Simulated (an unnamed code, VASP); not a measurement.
**Al2O3 (partly crystallised Al2O3 at 2000 K): VASP beside the unnamed code**

One calculation is typed for both programs; each brings its own data sets. How far apart do they land? Of the first pair: The structure shown is the start of the unnamed-code relaxation below; VASP solves that cell, so the two are compared at the walk's first step.

Calculated with the unnamed code; plane waves, with VASP 6.6.1 beside it; RPBE.

## (1) The starting structure

The cell holds 150 atoms: 60 Al and 90 O. Its edges and angles: a = 11.381 Å, b = 11.007 Å, c = 11.097 Å, α = 85.5°, β = 90.7°, γ = 88.7°. As first built, before any earlier steps moved the atoms or strained the cell (in the runner's words): 150 atoms (60 Al, 90 O) placed at random at 3 g/cm^3, melted at 5000 K for 10 ps at fixed volume with the Morse and Coulomb pair potential with partial charges (Pedone, Malavasi, Menziani, Cormack and Segre, J. Phys. Chem. B 110, 11780 (2006)). Snapshot at the end of a hold of 10 ps at 2000 K and zero pressure.

## (2) the unnamed code: relaxation, RPBE

The unnamed code runs on its PAW soft_1 files.

The two programs are compared at the cell with which this relaxation starts, whose forces are those of its first step.

Contents of input.yaml:

```yaml
crystal:
  lattice:
    - [11.37985, 0.13172, -0.07551]
    - [0.13172, 10.99747, 0.43161]
    - [-0.07551, 0.43161, 11.08881]
  atoms:
    - { symbol: Al, position: [0.30991, 0.93945, 0.71555] }
    - { symbol: Al, position: [0.30509, 0.982, 0.18855] }
    - { symbol: Al, position: [0.29842, 0.65181, 0.39077] }
    - { symbol: Al, position: [0.81387, 0.95833, 0.72551] }
    - { symbol: Al, position: [0.81306, 0.9459, 0.23289] }
    - { symbol: Al, position: [0.23061, 0.4254, 0.17178] }
    - { symbol: Al, position: [0.58173, 0.28994, 0.69485] }
    - { symbol: Al, position: [0.82817, 0.21901, 0.82812] }
    - { symbol: Al, position: [0.34523, 0.21797, 0.57937] }
    - { symbol: Al, position: [0.18009, 0.79379, 0.23055] }
    - { symbol: Al, position: [0.49015, 0.78588, 0.39026] }
    - { symbol: Al, position: [0.96477, 0.78129, 0.883] }
    - { symbol: Al, position: [0.4579, 0.77012, 0.62161] }
    - { symbol: Al, position: [0.52351, 0.02815, 0.24718] }
    - { symbol: Al, position: [0.07484, 0.25263, 0.1864] }
    - { symbol: Al, position: [0.33173, 0.59909, 0.94146] }
    - { symbol: Al, position: [0.97765, 0.74779, 0.63693] }
    - { symbol: Al, position: [0.7087, 0.85254, 0.98946] }
    - { symbol: Al, position: [0.27881, 0.63802, 0.66436] }
    - { symbol: Al, position: [0.71008, 0.4926, 0.2664] }
    - { symbol: Al, position: [0.43544, 0.47817, 0.54263] }
    - { symbol: Al, position: [0.67812, 0.77972, 0.64317] }
    - { symbol: Al, position: [0.34587, 0.23846, 0.05918] }
    - { symbol: Al, position: [0.71825, 0.72128, 0.27392] }
    - { symbol: Al, position: [0.825, 0.23059, 0.56698] }
    - { symbol: Al, position: [0.32049, 0.37735, 0.80218] }
    - { symbol: Al, position: [0.19405, 0.83574, 0.96498] }
    - { symbol: Al, position: [0.96947, 0.4805, 0.27641] }
    - { symbol: Al, position: [0.07184, 0.28117, 0.69024] }
    - { symbol: Al, position: [0.44087, 0.49741, 0.26716] }
[... 114 atom lines left out ...]
    - { symbol: O, position: [0.95058, 0.64429, 0.52195] }
    - { symbol: O, position: [0.12005, 0.70818, 0.90458] }
    - { symbol: O, position: [0.38877, 0.35228, 0.19015] }
    - { symbol: O, position: [0.82863, 0.42572, 0.54078] }
    - { symbol: O, position: [0.69316, 0.6084, 0.65546] }
    - { symbol: O, position: [0.05301, 0.45099, 0.41619] }
kpoints:
  mp_grid: { grid: [1, 1, 1] }
hamiltonian:
  xc: rpbe
  pseudopotentials: { kind: paw, paw: { folder: soft_1 } }
scf:
  occupations: { method: fixed }
output:
  forces: true
  eigenvalues: true
  stress: true
relax:
  f_tol: 0.05
  max_steps: 70
```

The run is started by

```
dft run input.yaml --threads 4 --pin off --max-ram 8192MiB --backend cpu --events-out ev --progress --plain --runs-dir out
```

Numbers of over 12 decimals in the logs are rounded to 6 here.

The program printed:

```text
Warning: output.stress: scf.convergence.dr2_threshold = 1e-7 eV (the SCF's general default) is looser than the 1.08e-8 eV advised for a printed stress (1e-10 eV for each atom of the cell: 150, of which 108 are counted). What an SCF threshold leaves in a stress goes as its square root, and in the free energy as the threshold itself, and one threshold admits the most on a small cell: [figures from the program's tests c [...]
Engine: dft, aarch64-unknown-linux-gnu
Pseudopotentials: kind: paw
Pseudopotential: Al, paw, valence charge 3, recommended cutoff 420 eV (normal), soft_1/Al.paw
Pseudopotential: O, paw, valence charge 6, recommended cutoff 420 eV (normal), soft_1/O.paw
Functional definition: RPBE
  parameter kappa = 0.804
  parameter beta = 0.066725
  exchange = rpbe_x(kappa = kappa, mu = beta*pi^2/3)
  correlation = pbe_c(beta = beta)
Crystal: 150 atoms, lattice volume = 1385.376 Å³
Basis set: ecut = 420 eV, 27053 PW (Γ), exchange–correlation on 160×150×150 points (8 copies of the dense FFT grid, shifted against one another)
Bands: 510, of which v1, the nominal top of the filled ones, is band 360 counted from 1 (359 counted from 0)
Symmetry: 1 space group operations
Space group: P1 (ITA 1), of the structure as read, at distance tolerance 1.1e-4 Å
k-points: 1
Non-local potential: Al, projectors of the file, l = 0: 2, l = 1: 2, l = 2: 1
Non-local potential: O, projectors of the file, l = 0: 2, l = 1: 2, l = 2: 1
PAW form: soft (Blöchl's): semilocal exchange-correlation on the pseudo side does not see the compensation charge
PAW frozen core: Al, regenerated for the run's functional, and the local potential with it (the file was generated under x = pbe(κ = 0.804, μ = 0.219515), c = pbe(β = 0.066725))
PAW frozen core: O, regenerated for the run's functional, and the local potential with it (the file was generated under x = pbe(κ = 0.804, μ = 0.219515), c = pbe(β = 0.066725))
PAW one-centre angular grid: Al, 110 points (default); XC on 64 Gauss nodes
PAW one-centre angular grid: O, 110 points (default); XC on 64 Gauss nodes
Initial density: superposition of atomic densities (chi_scale 0.1, normalization cell, long waves kept (reshape's long-wave potential 0.07 eV rms))
Initial wavefunctions: pseudopotential atomic-orbital guess
Functional: x = rpbe, c = pbe(β = 0.066725)
SCF iter   1: F=—  HF=-83915.065823 eV  |F-HF|=—  |Δ(HF+E_count)|=         —  Δρ=1.36e-1  dr2=2.49e2  ethr=3.10e-3  ⟨swp⟩=5.0  Hψ=1747  notcnv=0  defer=147
preconditioner: auto → Resta (q_TF=auto, 2.446 Å⁻¹)  ε∞=3.2  [insulator: Δε(μ)=6.066 eV  Ē_g=18.019 eV  n_scr=344 (ndim 8)  ℏωp=26.8 eV  f_vac=0.002  ε∞_Penn≈3.2]
SCF iter   2: F=—  HF=-83851.568803 eV  |F-HF|=—  |Δ(HF+E_count)|=    6.35e1  Δρ=4.53e-2  dr2=1.57e1  ethr=3.10e-3  ⟨swp⟩=3.0  Hψ=958  notcnv=0  defer=146
SCF iter   3: F=—  HF=-83850.188806 eV  |F-HF|=—  |Δ(HF+E_count)|=    1.38e0  Δρ=2.32e-2  dr2=4.76e0  ethr=2.18e-3  ⟨swp⟩=2.0  Hψ=589  notcnv=0  defer=148
SCF iter   4: F=—  HF=-83850.629638 eV  |F-HF|=—  |Δ(HF+E_count)|=   4.41e-1  Δρ=3.16e-3  dr2=1.01e-1  ethr=6.61e-4  ⟨swp⟩=4.0  Hψ=731  notcnv=0  defer=148
SCF iter   5: F=—  HF=-83850.676058 eV  |F-HF|=—  |Δ(HF+E_count)|=   4.64e-2  Δρ=1.50e-3  dr2=2.46e-2  ethr=1.40e-5  ⟨swp⟩=3.0  Hψ=728  notcnv=0  defer=148
SCF iter   6: F=—  HF=-83850.695217 eV  |F-HF|=—  |Δ(HF+E_count)|=   1.92e-2  Δρ=4.98e-4  dr2=3.64e-3  ethr=3.41e-6  ⟨swp⟩=3.0  Hψ=876  notcnv=0  defer=148
SCF iter   7: F=—  HF=-83850.701624 eV  |F-HF|=—  |Δ(HF+E_count)|=   6.41e-3  Δρ=3.09e-4  dr2=1.07e-3  ethr=5.06e-7  ⟨swp⟩=4.0  Hψ=729  notcnv=0  defer=148
SCF iter   8: F=—  HF=-83850.702050 eV  |F-HF|=—  |Δ(HF+E_count)|=   4.26e-4  Δρ=5.12e-5  dr2=4.62e-5  ethr=1.49e-7  ⟨swp⟩=3.0  Hψ=709  notcnv=0  defer=148
SCF iter   9: F=—  HF=-83850.702201 eV  |F-HF|=—  |Δ(HF+E_count)|=   1.51e-4  Δρ=2.83e-5  dr2=9.45e-6  ethr=6.41e-9  ⟨swp⟩=25.0  Hψ=3778  notcnv=0
[...]
- { symbol: Al, position: [0.467601, 0.781281, 0.872882] }
    - { symbol: Al, position: [0.090660, 0.577236, 0.030839] }
    - { symbol: Al, position: [0.058793, 0.997184, 0.342609] }
    - { symbol: Al, position: [0.573337, 0.289734, 0.180991] }
    - { symbol: Al, position: [0.595023, 0.582598, 0.031048] }
    - { symbol: Al, position: [0.320089, 0.956203, 0.471525] }
    - { symbol: Al, position: [0.568378, 0.304782, 0.931976] }
    - { symbol: Al, position: [0.807100, 0.342653, 0.061616] }
    - { symbol: Al, position: [0.065711, 0.304905, 0.941114] }
    - { symbol: Al, position: [0.577360, 0.273262, 0.441179] }
    - { symbol: Al, position: [0.971130, 0.481183, 0.548413] }
    - { symbol: Al, position: [0.842707, 0.568026, 0.889310] }
    - { symbol: Al, position: [0.983015, 0.733064, 0.387551] }
    - { symbol: Al, position: [0.709106, 0.523425, 0.532357] }
    - { symbol: Al, position: [0.222195, 0.421069, 0.434857] }
    - { symbol: Al, position: [0.827819, 0.200246, 0.310722] }
    - { symbol: Al, position: [0.489895, 0.047711, 0.959215] }
    - { symbol: O, position: [0.438541, 0.942493, 0.350726] }
    - { symbol: O, position: [0.808743, 0.838810, 0.862601] }
    - { symbol: O, position: [0.453492, 0.596722, 0.648202] }
    - { symbol: O, position: [0.329384, 0.122335, 0.456881] }
    - { symbol: O, position: [0.529127, 0.182438, 0.069835] }
    - { symbol: O, position: [0.874055, 0.036941, 0.098578] }
    - { symbol: O, position: [0.071706, 0.459939, 0.167555] }
    - { symbol: O, position: [0.694158, 0.607428, 0.902113] }
    - { symbol: O, position: [0.246582, 0.532732, 0.050976] }
    - { symbol: O, position: [0.198651, 0.285622, 0.818522] }
    - { symbol: O, position: [0.832360, 0.424697, 0.208513] }
    - { symbol: O, position: [0.568510, 0.754238, 0.751597] }
    - { symbol: O, position: [0.194409, 0.295258, 0.315388] }
    - { symbol: O, position: [0.543254, 0.171901, 0.819891] }
    - { symbol: O, position: [0.213756, 0.931835, 0.593334] }
    - { symbol: O, position: [0.196585, 0.294246, 0.553644] }
    - { symbol: O, position: [0.967774, 0.275529, 0.316221] }
    - { symbol: O, position: [0.802937, 0.829276, 0.362670] }
    - { symbol: O, position: [0.529256, 0.183425, 0.582540] }
    - { symbol: O, position: [0.458012, 0.945884, 0.839242] }
    - { symbol: O, position: [0.728896, 0.227458, 0.959560] }
    - { symbol: O, position: [0.959143, 0.278318, 0.065708] }
    - { symbol: O, position: [0.925175, 0.650381, 0.00422819] }
    - { symbol: O, position: [0.526585, 0.181928, 0.314182] }
[...]
- { symbol: O, position: [0.570701, 0.780267, 0.255208] }
    - { symbol: O, position: [0.740504, 0.257115, 0.696542] }
    - { symbol: O, position: [0.942592, 0.642806, 0.520623] }
    - { symbol: O, position: [0.122394, 0.700922, 0.897517] }
    - { symbol: O, position: [0.390045, 0.349197, 0.191031] }
    - { symbol: O, position: [0.829269, 0.424232, 0.529019] }
    - { symbol: O, position: [0.701479, 0.609793, 0.657282] }
    - { symbol: O, position: [0.058958, 0.451270, 0.417425] }
```

Run time: 2.2 min. Hardware: 4 threads of Arm Neoverse V2, shared host; peak memory 2.1 GiB.

The column dr2 measures how far the density is from self-consistency, as an energy; F and HF (Harris–Foulkes) agree once it is small.

## (3) VASP: single point, RPBE, start cell, pair 1

The same cell, functional and mesh now go to VASP, with its own data sets.

Lines of VASP's logs that name or quote its potential files are left out.

Contents of INCAR:

```
SYSTEM = Al2O3
PREC = Accurate
ENCUT = 520
EDIFF = 1E-06
NELM = 120
ISMEAR = 0
SIGMA = 0.01
LREAL = Auto
ALGO = Normal
GGA = RP
NBANDS = 465
LORBIT = 11
LWAVE = .FALSE.
LCHARG = .FALSE.
ISIF = 2
LASPH = .TRUE.
GGA_COMPAT = .FALSE.
EFERMI = MIDGAP
```

Contents of POSCAR:

```
Al2O3
1.0
   11.3798500000      0.1317200000     -0.0755100000
    0.1317200000     10.9974700000      0.4316100000
   -0.0755100000      0.4316100000     11.0888100000
Al O
60 90
Direct
    0.3099063189      0.9394469365      0.7155525556
    0.3050908545      0.9820016190      0.1885500511
    0.2984179240      0.6518072682      0.3907729506
    0.8138729871      0.9583258394      0.7255090973
    0.8130591833      0.9458982539      0.2328865725
    0.2306126814      0.4253962777      0.1717775195
    0.5817280415      0.2899366417      0.6948524441
    0.8281728900      0.2190127878      0.8281237775
    0.3452274334      0.2179743290      0.5793667872
    0.1800859138      0.7937891833      0.2305469151
    0.4901516578      0.7858804947      0.3902598630
    0.9647722951      0.7812895010      0.8830016561
    0.4578968159      0.7701220350      0.6216071352
    0.5235092950      0.0281479359      0.2471844369
    0.0748426702      0.2526300317      0.1863963511
    0.3317335215      0.5990887266      0.9414604915
    0.9776486715      0.7477919785      0.6369274751
    0.7087015729      0.8525404852      0.9894613630
    0.2788108487      0.6380222045      0.6643613015
    0.7100823416      0.4926028641      0.2664042395
    0.4354441869      0.4781681279      0.5426279506
    0.6781161878      0.7797230430      0.6431680488
    0.3458708078      0.2384640170      0.0591761650
    0.7182499242      0.7212810254      0.2739178459
    0.8249967693      0.2305908322      0.5669833099
    0.3204935596      0.3773463529      0.8021811186
    0.1940518933      0.8357418647      0.9649762519
    0.9694661839      0.4805016302      0.2764061322
    0.0718361798      0.2811666768      0.6902426861
    0.4408717972      0.4974070165      0.2671616149
[... 114 atom lines left out ...]
    0.9505790593      0.6442855611      0.5219494368
    0.1200475957      0.7081775943      0.9045793248
    0.3887709686      0.3522829900      0.1901472957
    0.8286276655      0.4257203169      0.5407816104
    0.6931598190      0.6084030984      0.6554578568
    0.0530078729      0.4509933769      0.4161897781
```

Contents of KPOINTS:

```
Automatic mesh
0
Gamma
1 1 1
0 0 0
```

PAW data sets: Al and O (PBE family, release 64).

The run is started by

```
export OMP_NUM_THREADS=4
mpirun -np 1 vasp_gam
```

The program printed:

```text
[banner, memory and clock lines left out]
running    1 mpi-ranks, on    1 nodes
[...]
Offloading initialized ...    1 GPUs detected
[...]
|                                                                             |
|               ----> ADVICE to this user running VASP <----                  |
|                                                                             |
|     You enforced a specific xc type in the INCAR file but a different       |
|     [... a line on the potential file left out ...]
|     I HOPE YOU KNOW WHAT YOU ARE DOING!                                     |
|                                                                             |

 LDA part: xc-table for (Slater+PW92), standard interpolation
 POSCAR, INCAR and KPOINTS ok, starting setup
[...]
entering main loop
       N       E                     dE             d eps       ncg     rms          rms(c)
DAV:   1     0.624492900211E+04    0.62449E+04   -0.43494E+05   930   0.156E+03
DAV:   2    -0.696952106072E+03   -0.69419E+04   -0.67037E+04  1139   0.373E+02
DAV:   3    -0.117527823494E+04   -0.47833E+03   -0.47534E+03  1116   0.102E+02
DAV:   4    -0.118287684621E+04   -0.75986E+01   -0.75753E+01  1100   0.144E+01
[...]
DAV:  18    -0.104677158552E+04   -0.64477E-06   -0.14084E-05  1076   0.635E-03    0.561E-03
DAV:  19    -0.104677158444E+04    0.10805E-05   -0.28739E-06   860   0.397E-03    0.310E-03
DAV:  20    -0.104677158442E+04    0.17510E-07   -0.16104E-06   636   0.260E-03
   1 F= -.10467716E+04 E0= -.10467716E+04  d E =0.000000E+00
```

Parts of OUTCAR (step 3):

```text
  FREE ENERGIE OF THE ION-ELECTRON SYSTEM (eV)
  ---------------------------------------------------
  free  energy   TOTEN  =     -1046.7715844192 eV

  energy  without entropy=    -1046.7715844192  energy(sigma->0) =    -1046.77158442
```

The run ends at a pressure of 13.22 GPa, with forces up to 0.62 eV/Å.

## (4) Differences

Known differences besides the potentials themselves: fixed occupations in the unnamed code, narrow Gaussian smearing in VASP; the cutoff is 420 eV in the unnamed code and 520 eV in VASP (PREC = Accurate, projectors in real space); the unnamed code makes its cores anew for this functional, VASP keeps those of its PBE data sets. Total energies have different zeros and are not compared.

Forces on 9 of the 150 atoms, those with the largest forces and the largest differences (eV/Å; atoms numbered as in POSCAR):

```tsv
atom	unnamed code x, y, z	VASP x, y, z
Al6	0.109, -0.239, 0.168	0.098, -0.195, 0.140
Al33	-0.542, -0.174, 0.199	-0.508, -0.168, 0.177
Al39	0.223, 0.266, -0.130	0.205, 0.233, -0.118
Al55	0.181, 0.416, -0.360	0.173, 0.424, -0.361
O95	0.202, 0.329, -0.497	0.182, 0.319, -0.499
O105	0.439, 0.040, -0.353	0.434, 0.039, -0.352
O116	0.011, 0.439, -0.360	0.013, 0.444, -0.364
O117	0.276, -0.079, -0.532	0.267, -0.080, -0.522
O137	0.508, 0.307, 0.156	0.503, 0.292, 0.155
```

The forces differ by 12 meV/Å r.m.s., which is 6.2 % of the r.m.s. force of 0.187 eV/Å (both taken over all components).

## (5) the unnamed code: relaxation, RPBE

This run makes the geometry at which the two programs are then compared.

The structure compared here is the end of the unnamed-code relaxation.

This is the run of step 2 again, met here at its other cell.

## (6) VASP: single point, RPBE, relaxed atoms in a fixed cell, pair 2

The same cell, functional and mesh now go to VASP, with its own data sets.

INCAR: that of step 3 with these lines changed.

```diff
@@ -2,3 +2,3 @@
 PREC = Accurate
-ENCUT = 520
+ENCUT = 600
 EDIFF = 1E-06
```

Contents of POSCAR:

```
Al2O3
1.0
   11.3798500000      0.1317200000     -0.0755100000
    0.1317200000     10.9974700000      0.4316100000
   -0.0755100000      0.4316100000     11.0888100000
Al O
60 90
Direct
    0.3112700000      0.9372100000      0.7215600000
    0.3128200000      0.9675200000      0.2066700000
    0.2904900000      0.6550100000      0.3885800000
    0.8111600000      0.9682100000      0.7288500000
    0.8263100000      0.9422500000      0.2302000000
    0.2314700000      0.4225100000      0.1727500000
    0.5797600000      0.2934800000      0.6940100000
    0.8276600000      0.2458100000      0.8338500000
    0.3485000000      0.2171200000      0.5819100000
    0.1670200000      0.7992000000      0.2331700000
    0.4885400000      0.7767900000      0.3875600000
    0.9633300000      0.7786400000      0.8755200000
    0.4618700000      0.7728100000      0.6217000000
    0.5273900000      0.0282400000      0.2421900000
    0.0681000000      0.2577800000      0.1846700000
    0.3288200000      0.6000200000      0.9391700000
    0.9791000000      0.7496600000      0.6314500000
    0.7087500000      0.8462700000      0.9846800000
    0.2805700000      0.6423200000      0.6582900000
    0.7076600000      0.4941700000      0.2637600000
    0.4379400000      0.4809300000      0.5417700000
    0.6816700000      0.7841700000      0.6435100000
    0.3474000000      0.2331900000      0.0616300000
    0.7181400000      0.7237500000      0.2686500000
    0.8271400000      0.2367500000      0.5686000000
    0.3264600000      0.3774600000      0.8056200000
    0.1882600000      0.8319100000      0.9705200000
    0.9661400000      0.4711600000      0.2794100000
    0.0815800000      0.2851900000      0.6918600000
    0.4403300000      0.4956500000      0.2688400000
[... 114 atom lines left out ...]
    0.9425900000      0.6428100000      0.5206200000
    0.1223900000      0.7009200000      0.8975200000
    0.3900500000      0.3492000000      0.1910300000
    0.8292700000      0.4242300000      0.5290200000
    0.7014800000      0.6097900000      0.6572800000
    0.0589600000      0.4512700000      0.4174200000
```

KPOINTS is that of step 3.

The program printed:

```text
[banner, memory and clock lines left out]
running    1 mpi-ranks, on    1 nodes
[...]
Offloading initialized ...    1 GPUs detected
[...]
[... a notice as in an earlier step ...]

 LDA part: xc-table for (Slater+PW92), standard interpolation
 POSCAR, INCAR and KPOINTS ok, starting setup
[...]
entering main loop
       N       E                     dE             d eps       ncg     rms          rms(c)
DAV:   1     0.667395474628E+04    0.66740E+04   -0.46997E+05   930   0.175E+03
DAV:   2    -0.653196273993E+03   -0.73272E+04   -0.70729E+04  1147   0.392E+02
DAV:   3    -0.117103841175E+04   -0.51784E+03   -0.51441E+03  1124   0.108E+02
DAV:   4    -0.117964977918E+04   -0.86114E+01   -0.85817E+01  1092   0.154E+01
[...]
DAV:  17    -0.104834989228E+04   -0.11012E-05   -0.40230E-05  1100   0.136E-02    0.123E-02
DAV:  18    -0.104834989081E+04    0.14695E-05   -0.83421E-06  1084   0.583E-03    0.681E-03
DAV:  19    -0.104834989008E+04    0.73101E-06   -0.21865E-06   668   0.302E-03
   1 F= -.10483499E+04 E0= -.10483499E+04  d E =0.000000E+00
```

OUTCAR, selected parts (step 6):

```text
  FREE ENERGIE OF THE ION-ELECTRON SYSTEM (eV)
  ---------------------------------------------------
  free  energy   TOTEN  =     -1048.3498900765 eV

  energy  without entropy=    -1048.3498900765  energy(sigma->0) =    -1048.34989008
```

The run ends at a pressure of 8.49 GPa, with forces up to 0.049 eV/Å.

## (7) Differences

What differs besides the data sets and the points named for the pairs above, as far as they apply: the cutoff is 420 eV in the unnamed code and 600 eV in VASP (PREC = Accurate, projectors in real space). Total energies have different zeros and are not compared.

Both answers:

```tsv
quantity	unnamed code	VASP	difference
pressure (GPa)	9.32	8.49	+0.84
gap on the k mesh (eV)	3.951	3.933	+0.017
```

The largest component of a force difference here is 39 meV/Å. A gap on the mesh is an upper bound, since the band edges may lie between its points.

## (8) Summary of results

```yaml
r_m_s_force_difference_single_point_rpbe_start_cell_pair_1: 12 meV/Å
difference_in_gap_on_the_k_mesh_single_point_rpbe_relaxed_atoms_in_a_fixed_cell_pair_2: 0.017 eV
r_m_s_force_difference_single_point_rpbe_relaxed_atoms_in_a_fixed_cell_pair_2: 12 meV/Å
difference_in_pressure_single_point_rpbe_relaxed_atoms_in_a_fixed_cell_pair_2: 0.84 GPa
```

In words: The r.m.s. force difference is 12 meV/Å (single point, RPBE, start cell, pair 1), at about the 12 meV/Å picked in this series as the mark of a large difference. How closely two codes agree says nothing of how well the functional describes the real material.

[Lines on the potential files, build, host, timing and source positions are cut from VASP's logs without a mark.]

[Logs are printed without paths, hosts, clocks, repeated set-up lines and the standing remarks that a program may print on its own settings, such as how far it seeks lower states.]

[Hosts, paths, dates, database ids (printed as entryN), source tags and the programs' standing remarks are cut or masked in the printed files.]

[VASP runs that did not converge can be left out without a line of their own.]
